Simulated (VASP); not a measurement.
# EuZn2Sb2 with optB86b-vdW + U: from relaxation to properties

Aim: relax EuZn2Sb2 with optB86b-vdW + U, compute its properties on that cell and hold them against experiment. The steps: relaxing cell and atoms (optB86b-vdW + U), density, ELF and potential (optB86b-vdW + U), bands along the symmetry lines (optB86b-vdW + U), total and projected DOS (optB86b-vdW + U) and vibrations at Γ (optB86b-vdW + U). The start is a computed cell from the Materials Project.

Calculated with VASP 6.6.1; optB86b-vdW, DFT+U (Eu f 7 eV), spin-polarised from a ferromagnetic start (one magnetic atom a cell); plane waves and PAW (Eu, Zn, Sb), in the first sound run; inputs show where later runs differ.

**What experiment says.**

“Properties of single crystalline AZn2Sb2 (A=Ca,Eu,Yb)” (2012, arxiv:1202.4004) reports for EuZn2Sb2, trigonal CaAl2Si2 type, by single crystal x-ray diffraction (flux-grown crystal, 173 K): lattice constant a 4.4852 ± 0.0004 Å; lattice constant c 7.593 ± 0.001 Å.

Most raw output is cut from this account.

## (1) Starting point

Before any relaxation, the start is as follows. Symmetry: P-3m1, No. 164, trigonal system. The conventional cell has a = 4.511 Å, b = 4.511 Å, c = 7.523 Å, α = 90.00°, β = 90.00°, γ = 120.00°. Nearest to Eu lie 6 Sb at 3.29 Å. Nearest to Zn lie 4 Sb at 2.70 to 2.79 Å. Sb has 4 Zn at 2.70 to 2.79 Å and 3 Eu at 3.29 Å nearest. Farther neighbours are not listed.

Coordinates:

```cif
data_structure
_symmetry_space_group_name_H-M 'P-3m1'
_symmetry_Int_Tables_number 164
_cell_length_a 4.5109
_cell_length_b 4.5109
_cell_length_c 7.5225
_cell_angle_alpha 90.000
_cell_angle_beta 90.000
_cell_angle_gamma 120.000
_cell_volume 132.56
loop_
_atom_site_label
_atom_site_type_symbol
_atom_site_symmetry_multiplicity
_atom_site_Wyckoff_symbol
_atom_site_fract_x
_atom_site_fract_y
_atom_site_fract_z
_atom_site_occupancy
Eu1 Eu 1 a 0.00000 0.00000 0.00000 1
Zn1 Zn 2 d 0.66667 0.33333 0.36150 1
Sb1 Sb 2 d 0.66667 0.33333 0.73257 1
```

## (2) Relaxing cell and atoms (optB86b-vdW + U)

Properties are meant for the cell that this level of theory prefers, so cell and atoms are relaxed first (ISIF = 3) until forces and stress are small; EDIFFG sets the threshold. optB86b-vdW pairs nonlocal correlation with a less repulsive exchange of B86b form. LUSE_VDW switches on a nonlocal correlation term for dispersion. A Hubbard U penalises fractional filling of the localised shell, which semilocal functionals favour.

Input file INCAR:

```
SYSTEM = EuZn2Sb2
PREC = Accurate
ENCUT = 450
EDIFF = 1E-06
NELM = 150
ISMEAR = 1
SIGMA = 0.2
LREAL = .FALSE.
ALGO = Normal
GGA = MK
AGGAC = 0
LUSE_VDW = .TRUE.
PARAM1 = 0.1234
PARAM2 = 1
LASPH = .TRUE.
NBANDS = 34
ISPIN = 2
MAGMOM = 7 0 0 0 0
LDAU = .TRUE.
LDAUTYPE = 2
LDAUL = 3 -1 -1
LDAUU = 7 0 0
LDAUJ = 0 0 0
LDAUPRINT = 1
LMAXMIX = 6
AMIX = 0.2
BMIX = 1E-04
AMIX_MAG = 0.8
BMIX_MAG = 1E-04
LORBIT = 11
LWAVE = .FALSE.
LCHARG = .FALSE.
KPAR = 4
IBRION = 2
NSW = 60
ISIF = 3
EDIFFG = -0.01
```

Input file POSCAR:

```
EuZn2Sb2
1.0
    4.5108652591      0.0000000000      0.0000000000
   -2.2554326296      3.9065239075      0.0000000000
    0.0000000000      0.0000000000      7.5225461500
Eu Zn Sb
1 2 2
Direct
    0.0000000000      0.0000000000      0.0000000000
    0.6666666700      0.3333333300      0.3615029900
    0.3333333300      0.6666666700      0.6384970100
    0.6666666700      0.3333333300      0.7325743300
    0.3333333300      0.6666666700      0.2674256700
```

Input file KPOINTS:

```
Automatic mesh
0
Gamma
6 6 3
0 0 0
```

The projector-augmented-wave data sets are Eu, Zn and Sb (PBE family, release 64).

On the command line:

```console
$ mpirun -np 4 vasp_std
```

Elapsed: 18 min, on 4 MPI ranks of AMD EPYC 7R43, shared host; peak memory 2.5 GiB.

The cell holds one magnetic atom, so no antiferromagnetic order fits into it. Experiment finds antiferromagnetic order in this phase (below 13 K, arxiv:1202.4004), so this ferromagnetic run describes another state. The k-mesh is coarse for a metal. The PAW data sets were made with PBE, which is usual practice but a small mismatch for other functionals. The run keeps the 12 symmetry operations of its start, so it cannot find a distortion of lower symmetry.

Step by step:

```csv
step,energy less that of the first step (eV),largest force (eV/Å),pressure (GPa),volume (Å³)
1,0.0000,0.0958,0.30,132.56
2,-0.0014,0.0505,-0.11,133.53
3,-0.0014,0.0522,-0.14,133.49
4,-0.0014,0.0560,-0.06,133.41
5,-0.0014,0.0545,-0.02,133.44
6,-0.0014,0.0530,-0.01,133.47
7,-0.0017,0.0429,-0.04,133.37
8,-0.0020,0.0122,-0.01,133.08
9,-0.0020,0.0081,0.01,133.05
```

```csv
"conventional cell, symmetrised",before,after,change
a (Å),4.511,4.525,+0.3 %
b (Å),4.511,4.525,+0.3 %
c (Å),7.523,7.504,-0.2 %
volume (Å³/atom),26.51,26.61,+0.4 %
```

The atoms that moved most (Å, as changes of fractional coordinates times the final cell):

```csv
atom,dx,dy,dz,length
Sb5,0.000,0.000,-0.014,0.014
Sb4,0.000,0.000,0.014,0.014
```

Final coordinates:

```cif
data_structure
_symmetry_space_group_name_H-M 'P 1'
_symmetry_Int_Tables_number 1
_cell_length_a 4.5248
_cell_length_b 4.5248
_cell_length_c 7.5037
_cell_angle_alpha 90.000
_cell_angle_beta 90.000
_cell_angle_gamma 120.000
_cell_volume 133.05
loop_
_atom_site_label
_atom_site_type_symbol
_atom_site_fract_x
_atom_site_fract_y
_atom_site_fract_z
_atom_site_occupancy
Eu1 Eu 0.00000 0.00000 0.00000 1
Zn2 Zn 0.66667 0.33333 0.36176 1
Zn3 Zn 0.33333 0.66667 0.63824 1
Sb4 Sb 0.66667 0.33333 0.73446 1
Sb5 Sb 0.33333 0.66667 0.26554 1
```

This step gave:

```
electrons                                         : 51
bands                                             : 34
irreducible k-points                              : 17
symmetry operations                               : 12
free energy (TOTEN)                               : -9.887 eV
energy at zero smearing                           : -9.888 eV
Fermi energy                                      : 3.989 eV
pressure                                          : 0.01237 GPa
moment of the cell, from the last line of the log : 6.994 μB
metallic                                          : yes
SCF cycles over all ionic steps                   : 77
```

Spin moment in the PAW sphere by atom:

```csv
atom,spin moment in the PAW sphere (μB)
Eu1,6.76
Zn2,-0.01
Zn3,-0.01
Sb4,-0.02
Sb5,-0.02
```

It ends with a largest force of 0.008 eV/Å and a pressure of 0.01 GPa.

## (3) Density, ELF and potential (optB86b-vdW + U)

The relaxed cell gets a fresh self-consistent run, on a basis set for its own volume, to fix the density and to check the remaining stress.

INCAR, as its differences from that of step 2:

```diff
@@ -31,7 +31,5 @@
 LWAVE = .FALSE.
-LCHARG = .FALSE.
-KPAR = 4
-IBRION = 2
-NSW = 60
-ISIF = 3
-EDIFFG = -0.01
+LCHARG = .TRUE.
+ISIF = 2
+LELF = .TRUE.
+LVHAR = .TRUE.
```

Input file POSCAR:

```
EuZn2Sb2
1.0
    4.5248177911      0.0000000000      0.0000000000
   -2.2624088956      3.9186071547      0.0000000000
    0.0000000000      0.0000000000      7.5037452464
Eu Zn Sb
1 2 2
Direct
    0.0000000000      0.0000000000      0.0000000000
    0.6666666700      0.3333333300      0.3617617069
    0.3333333300      0.6666666700      0.6382382931
    0.6666666700      0.3333333300      0.7344630356
    0.3333333300      0.6666666700      0.2655369644
```

KPOINTS is that of step 2.

On the command line:

```console
$ mpirun -np 4 vasp_std
```

The job ended after 2.4 min (4 MPI ranks; peak memory 1.1 GiB).

With spin, VASP writes an ELF for each channel.

Numbers from this step:

| Quantity | Value |
| --- | --- |
| SCF cycles | 20 |
| bands | 36 |
| energy at zero smearing | -9.889 eV |
| pressure | -0.01635 GPa |

Valence electrons inside each PAW sphere by angular momentum. Sphere charges, by row:

```csv
atom,s (e),p (e),d (e),f (e),tot (e)
Eu1,2.027,5.74,0.269,6.842,14.88
Zn2,0.574,0.396,9.747,0,10.72
Zn3,0.574,0.396,9.747,0,10.72
Sb4,1.122,1.391,0.019,0,2.533
Sb5,1.122,1.391,0.019,0,2.533
```

Spin density in the ac plane at fractional y = 0.333, with atoms of Zn and Sb within 0.2 Å of it.

Values in units of 1e-2 e/Å³, 23 rows by 14 columns, each cell a mean:
```
 1.1  1.7  2.0  1.7  1.1  0.7  0.4  0.2  0.0  0.0  0.0  0.1  0.3  0.6
 0.8  1.1  1.3  1.1  0.8  0.5  0.3  0.0 -0.2 -0.3 -0.2  0.0  0.2  0.5
 0.5  0.6  0.7  0.7  0.5  0.3  0.1 -0.2 -0.5 -0.6 -0.5 -0.3  0.0  0.3
 0.3  0.3  0.4  0.3  0.3  0.2 -0.1 -0.4 -0.6 -0.6 -0.6 -0.5 -0.2  0.1
 0.1  0.2  0.2  0.2  0.1  0.0 -0.2 -0.4 -0.3  0.0 -0.2 -0.4 -0.3  0.0
 0.0  0.0  0.1  0.1  0.0 -0.1 -0.3 -0.3  0.1  0.4  0.2 -0.2 -0.3 -0.1
-0.1  0.0  0.0  0.0 -0.1 -0.2 -0.2 -0.2  0.0  0.2  0.1 -0.2 -0.2 -0.2
-0.1 -0.1 -0.1 -0.1 -0.1 -0.2 -0.2 -0.2 -0.1 -0.1 -0.1 -0.2 -0.2 -0.2
-0.1 -0.1 -0.1 -0.1 -0.1 -0.1 -0.2 -0.2 -0.2 -0.2 -0.2 -0.2 -0.2 -0.2
-0.1 -0.1  0.0  0.0 -0.1 -0.1 -0.1 -0.2 -0.2 -0.2 -0.2 -0.2 -0.1 -0.1
 0.0  0.0  0.0  0.0  0.0 -0.1 -0.1 -0.1 -0.1 -0.1 -0.1 -0.1 -0.1 -0.1
 0.0  0.0  0.0  0.0  0.0  0.0 -0.1 -0.1 -0.1 -0.1 -0.1 -0.1 -0.1 -0.1
-0.1 -0.1 -0.1 -0.1 -0.1 -0.1 -0.1 -0.1 -0.1 -0.1 -0.1 -0.1 -0.1 -0.1
-0.1 -0.1 -0.1 -0.1 -0.1 -0.1 -0.1 -0.1 -0.1  0.0  0.0 -0.1 -0.1 -0.1
-0.1 -0.1 -0.1 -0.1 -0.1 -0.1 -0.2 -0.1  0.1  0.2  0.1 -0.1 -0.1 -0.1
-0.1 -0.1 -0.1 -0.1 -0.1 -0.1 -0.2 -0.2 -0.1  0.0  0.0 -0.1 -0.2 -0.2
-0.1  0.0  0.0  0.0  0.0 -0.1 -0.1 -0.2 -0.2 -0.2 -0.2 -0.2 -0.1 -0.1
 0.1  0.1  0.1  0.1  0.1  0.0  0.0 -0.1 -0.1 -0.2 -0.1 -0.1 -0.1  0.0
 0.2  0.3  0.4  0.3  0.2  0.1  0.1  0.0  0.0  0.0  0.0  0.0  0.1  0.1
 0.4  0.6  0.7  0.6  0.4  0.3  0.2  0.1  0.1  0.1  0.1  0.1  0.2  0.2
 0.7  1.0  1.2  1.1  0.7  0.4  0.3  0.2  0.1  0.1  0.1  0.2  0.3  0.4
 1.0  1.6  1.9  1.6  1.1  0.6  0.4  0.2  0.2  0.1  0.1  0.2  0.3  0.5
 1.2  2.0  2.4  2.0  1.3  0.7  0.4  0.2  0.1  0.1  0.1  0.2  0.4  0.6
```
Columns run along a (4.5 Å), rows up along c (7.5 Å). Atoms in or near the plane, at fractional coordinates: Zn at (0.67, 0.36), Sb at (0.67, 0.73).

Electrostatic potential energy in the ac plane at fractional y = 0.333, with atoms of Zn and Sb within 0.2 Å of it. With pseudopotentials it is smooth inside the atoms' cores, unlike the true potential.

Ten even steps from '0' (-72 eV) to '9' (3 eV), each cell a mean:
```
99999999999999
99999999999999
99999999888999
99999997433689
99999984000379
99999972000169
99999972000169
99999985101489
99999998656899
99999999989999
99999999999999
99999999888999
99999998888899
99999998888889
99999988888889
99999998888889
99999998888899
99999999989999
99999999999999
99999999999999
99999999999999
99999999999999
99999999999999
```
Columns run along a (4.5 Å; values clipped at the 3rd and 97th percentile), rows up along c (7.5 Å). Atoms in or near the plane, at fractional coordinates: Zn at (0.67, 0.36), Sb at (0.67, 0.73).

Valence density in the ac plane at fractional y = 0.333, with atoms of Zn and Sb within 0.2 Å of it. It is the smooth field of the valence electrons, not physical close to the nuclei.

Ten steps, logarithmic in the rise over the least value, from '_' (0 e/Å³) to '@' (17 e/Å³), each cell a mean:
```
::::::::::::::::::::::::::::
::::::::::::::::::::::::::::
::::::::::::::----------::::
::::::::::::--------------::
::::::::::::----::::::------
::::::::::------::__..------
::::::::::------::....------
::::::::::::------::------::
::::::::::::::------------::
::::::::::::::::--------::::
::::::::::::::::------::::::
::::::::::::::::------::::::
::::::::::::::--++****==::::
::::::::::::--++%%@@%%++--::
::::::::::::--++%%@@@@**--::
::::::::::::--==##%%%%++--::
::::::::::::::--==++++----::
::::::::::::::::::----::::::
::::::::::::::::::::::::::::
::::::::::::::::::::::::::::
::::::::::::::::::::::::::::
::::::::::::::::::::::::::::
::::::::::::::::::::::::::::
```
Columns run along a (4.5 Å), rows up along c (7.5 Å). Atoms in or near the plane, at fractional coordinates: Zn at (0.67, 0.36), Sb at (0.67, 0.73).

In this run the pressure is -0.02 GPa, small enough to go on.

## (4) Bands along the symmetry lines (optB86b-vdW + U)

This step: optB86b-vdW, DFT+U (Eu f 7 eV), spin-polarised from a ferromagnetic start; plane waves and PAW (Eu, Zn, Sb) (VASP 6.6.1).

Levels along the symmetry lines show where the bands peak and cross; KPOINTS_OPT computes them in the converged potential.

INCAR, as its differences from that of step 3:

```diff
@@ -15,5 +15,5 @@
 LASPH = .TRUE.
-NBANDS = 34
+NBANDS = 43
 ISPIN = 2
-MAGMOM = 7 0 0 0 0
+MAGMOM = 6.76 -0.009 -0.009 -0.02 -0.02
 LDAU = .TRUE.
@@ -31,5 +31,3 @@
 LWAVE = .FALSE.
-LCHARG = .TRUE.
-ISIF = 2
-LELF = .TRUE.
-LVHAR = .TRUE.
+LCHARG = .FALSE.
+KPAR = 4
```

POSCAR is that of step 3.

KPOINTS is that of step 3.

Input file KPOINTS_OPT:

```
Line mode
16
Line-mode
Reciprocal
  0.00000000   0.00000000   0.00000000 GAMMA
  0.50000000   0.00000000   0.00000000 M

  0.50000000   0.00000000   0.00000000 M
  0.33333333   0.33333333   0.00000000 K

  0.33333333   0.33333333   0.00000000 K
  0.00000000   0.00000000   0.00000000 GAMMA

  0.00000000   0.00000000   0.00000000 GAMMA
  0.00000000   0.00000000   0.50000000 A

  0.00000000   0.00000000   0.50000000 A
  0.50000000   0.00000000   0.50000000 L

  0.50000000   0.00000000   0.50000000 L
  0.33333333   0.33333333   0.50000000 H

  0.33333333   0.33333333   0.50000000 H
  0.00000000   0.00000000   0.50000000 A

  0.50000000   0.00000000   0.50000000 L
  0.50000000   0.00000000   0.00000000 M

  0.33333333   0.33333333   0.00000000 K
  0.33333333   0.33333333   0.50000000 H
```

On the command line:

```console
$ mpirun -np 4 vasp_std
```

The job ended after 12 min (4 MPI ranks; peak memory 2.5 GiB; 48 min of CPU time).

Spin-orbit coupling is off here; with elements this heavy it splits and shifts levels by tenths of an eV or more.

Numbers from this step:

* SCF cycles: 17
* bands: 43
* pressure: 0.01935 GPa

Spin up. The electronic bands at the labelled points (eV, zero at the Fermi level; # counts the bands kept):

```csv
point,#20,#21,#22,#23,#24,#25,#26,#27
Γ,-1.23,-0.16,0.44,0.44,0.60,1.26,1.76,2.18
0.53 of the way,-1.55,-1.40,-0.74,-0.70,0.81,2.14,2.53,3.10
M,-1.62,-1.57,-1.42,-1.34,0.24,2.39,2.64,4.00
0.53 of the way,-1.61,-1.60,-1.60,-1.51,1.78,2.52,2.71,3.22
K,-1.64,-1.59,-1.59,-1.58,2.52,2.67,2.67,3.45
0.47 of the way,-1.58,-1.55,-1.32,-0.59,1.65,2.29,2.66,2.80
Γ,-1.23,-0.16,0.44,0.44,0.60,1.26,1.76,2.18
0.53 of the way,-1.03,-0.81,-0.14,0.02,0.02,1.63,2.20,2.20
A,-0.71,-0.71,-0.44,-0.44,-0.13,1.61,2.13,2.13
0.47 of the way,-1.47,-1.41,-1.28,-0.56,1.02,1.70,2.67,2.94
L,-1.63,-1.61,-0.71,-0.51,0.75,1.18,1.73,2.32
0.53 of the way,-1.60,-1.60,-1.44,-0.86,1.21,1.77,2.64,3.08
H,-1.62,-1.60,-1.33,-1.33,1.66,1.66,3.29,4.02
0.47 of the way,-1.55,-1.48,-1.21,-1.09,1.24,1.95,2.56,3.17
A,-0.71,-0.71,-0.44,-0.44,-0.13,1.61,2.13,2.13
jump to L,-1.63,-1.61,-0.71,-0.51,0.75,1.18,1.73,2.32
0.47 of the way,-1.63,-1.61,-1.15,-0.91,0.49,1.80,2.01,3.15
M,-1.62,-1.57,-1.42,-1.34,0.24,2.39,2.64,4.00
jump to K,-1.64,-1.59,-1.59,-1.58,2.52,2.67,2.67,3.45
0.53 of the way,-1.63,-1.59,-1.49,-1.49,2.06,2.06,3.01,3.84
H,-1.62,-1.60,-1.33,-1.33,1.66,1.66,3.29,4.02
```

Of the projections kept (Eu, Zn, Sb), the largest for each band there; the rest of the weight can lie on other orbitals:

```csv
point,#20,#21,#22,#23,#24,#25,#26,#27
Γ,Sb 0.61,Zn 0.72,Sb 0.69,Sb 0.69,Sb 0.72,Sb 0.51,Eu 0.56,Eu 0.66
M,Eu 1.00,Eu 0.99,Eu 0.88,Sb 0.62,Zn 0.54,Eu 0.45,Sb 0.46,Eu 0.62
K,Eu 1.00,Eu 0.97,Eu 0.97,Eu 0.97,Eu 0.50,Eu 0.43,Eu 0.43,Eu 0.66
Γ,Sb 0.61,Zn 0.72,Sb 0.69,Sb 0.69,Sb 0.72,Sb 0.51,Eu 0.56,Eu 0.66
A,Sb 0.62,Sb 0.62,Sb 0.51,Sb 0.51,Zn 0.74,Zn 0.58,Eu 0.69,Eu 0.69
L,Eu 1.00,Eu 1.00,Sb 0.49,Sb 0.57,Eu 0.66,Zn 0.72,Zn 0.43,Zn 0.50
```

Spin down. The electronic bands at the labelled points (eV, zero at the Fermi level; # counts the bands kept):

```csv
point,#13,#14,#15,#16,#17,#18,#19,#20
Γ,-1.15,-0.22,0.28,0.28,0.43,1.37,2.12,2.58
0.53 of the way,-2.51,-1.64,-0.76,-0.72,0.95,2.38,2.77,3.44
M,-2.30,-1.98,-1.83,-1.25,0.41,2.70,2.72,4.39
0.53 of the way,-3.07,-2.17,-1.74,-1.53,1.94,2.83,3.00,3.51
K,-3.70,-1.84,-1.84,-1.77,2.76,2.98,2.98,3.85
0.47 of the way,-2.83,-2.18,-1.32,-0.60,1.96,2.31,3.04,3.08
Γ,-1.15,-0.22,0.28,0.28,0.43,1.37,2.12,2.58
0.53 of the way,-0.99,-0.89,-0.17,-0.08,-0.08,1.68,2.60,2.60
A,-0.63,-0.63,-0.57,-0.57,-0.12,1.58,2.52,2.52
0.47 of the way,-1.71,-1.58,-1.27,-0.60,1.13,1.92,2.95,3.06
L,-2.24,-2.17,-0.84,-0.61,1.07,1.18,1.95,2.42
0.53 of the way,-2.84,-2.18,-1.66,-0.94,1.51,1.96,2.68,3.28
H,-3.20,-2.59,-1.44,-1.44,1.92,1.92,3.85,4.21
0.47 of the way,-2.15,-1.80,-1.32,-1.07,1.43,2.24,2.97,3.22
A,-0.63,-0.63,-0.57,-0.57,-0.12,1.58,2.52,2.52
jump to L,-2.24,-2.17,-0.84,-0.61,1.07,1.18,1.95,2.42
0.47 of the way,-2.23,-2.14,-1.22,-1.01,0.65,2.02,2.12,3.30
M,-2.30,-1.98,-1.83,-1.25,0.41,2.70,2.72,4.39
jump to K,-3.70,-1.84,-1.84,-1.77,2.76,2.98,2.98,3.85
0.53 of the way,-3.49,-2.17,-1.63,-1.63,2.33,2.33,3.33,4.21
H,-3.20,-2.59,-1.44,-1.44,1.92,1.92,3.85,4.21
```

Of the projections kept (Eu, Zn, Sb), the largest for each band there; the rest of the weight can lie on other orbitals:

```csv
point,#13,#14,#15,#16,#17,#18,#19,#20
Γ,Sb 0.64,Zn 0.77,Sb 0.77,Sb 0.77,Sb 0.84,Sb 0.54,Eu 0.57,Eu 0.52
M,Sb 0.64,Sb 0.63,Sb 0.62,Sb 0.65,Zn 0.60,Eu 0.35,Sb 0.47,Eu 0.56
K,Sb 0.62,Sb 0.64,Sb 0.64,Sb 0.65,Eu 0.36,Zn 0.37,Zn 0.37,Eu 0.53
Γ,Sb 0.64,Zn 0.77,Sb 0.77,Sb 0.77,Sb 0.84,Sb 0.54,Eu 0.57,Eu 0.52
A,Sb 0.66,Sb 0.66,Sb 0.68,Sb 0.68,Zn 0.76,Zn 0.62,Eu 0.53,Eu 0.53
L,Sb 0.62,Sb 0.64,Sb 0.70,Sb 0.74,Eu 0.56,Zn 0.73,Zn 0.46,Zn 0.53
```

There is no gap at this level.

[end of part 1 of 2]

[Lines on the potential files, build, host, timing and source positions are cut from VASP's logs without a mark.]

[Logs are printed without paths, hosts, clocks, repeated set-up lines and the standing remarks that a program may print on its own settings, such as how far it seeks lower states.]

[Hosts, paths, dates, database ids (printed as entryN), source tags and the programs' standing remarks are cut or masked in the printed files.]

[A measured line is paired with the nearest computed mode of its activity, which favours agreement.]

[In band tables of VASP the shares of atoms and orbitals are scaled to a sum of 1 inside the atoms' spheres.]
